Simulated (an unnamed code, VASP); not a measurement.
# Two plane-wave programs on TlF

```
Tl F
1.0
    -1.95268    1.95268    2.76678
     1.95268   -1.95268    2.76678
     1.95268    1.95268   -2.76678
Tl F
1 1
Direct
  0.00000 0.00000 0.00000
  0.50000 0.50000 0.00000
```

Alike in both runs: functional PBEsol; k mesh 10 × 10 × 10; occupations gaussian, width 0.02 eV; no spin polarisation.

The unnamed code relaxed the structure, and its values are those at the end. VASP's run is a single point on that final structure, the one shown.

|  | VASP | unnamed code |
| --- | --- | --- |
| version | VASP 6.6.1 | unnamed code |
| potentials or method | VASP PAW PBE potentials, release 64 (Tl_d, F) | scalar-relativistic, plane waves, PAW |
| plane-wave cutoff (eV) | 520 | 420 |
| valence electrons in the cell | 20 | 20 |

```tsv
	VASP	unnamed code	unnamed code less VASP
gap on the k mesh at the Fermi level (eV)	1.84	1.84	0.000
least direct gap on the mesh (eV)	1.84	1.84	0.000
pressure (GPa)	-0.2	0.0	+0.19
```

With one functional, cell and mesh, what is left measures potentials, basis and numerics.

Caveats: the PAW data sets were made with another functional, which shifts forces and pressure a little (VASP); spin-orbit coupling is left out, which as a rule narrows the gap of such compounds by several tenths of an eV. A k mesh can miss the band edges.

How long it took:

- unnamed code: 12 s of wall time on 2 threads of an Intel Xeon Platinum 8488C (Sapphire Rapids), started by `dft run input.yaml --threads 2 --pin off --max-ram 4096MiB --backend cpu --events-out ev --progress --plain --runs-dir out`.

Each run was timed once on a host shared with other jobs, which can slow it. The unnamed code's time covers its whole relaxation, of 8 steps. The unnamed code was a development build. These times show the scale of the cost.
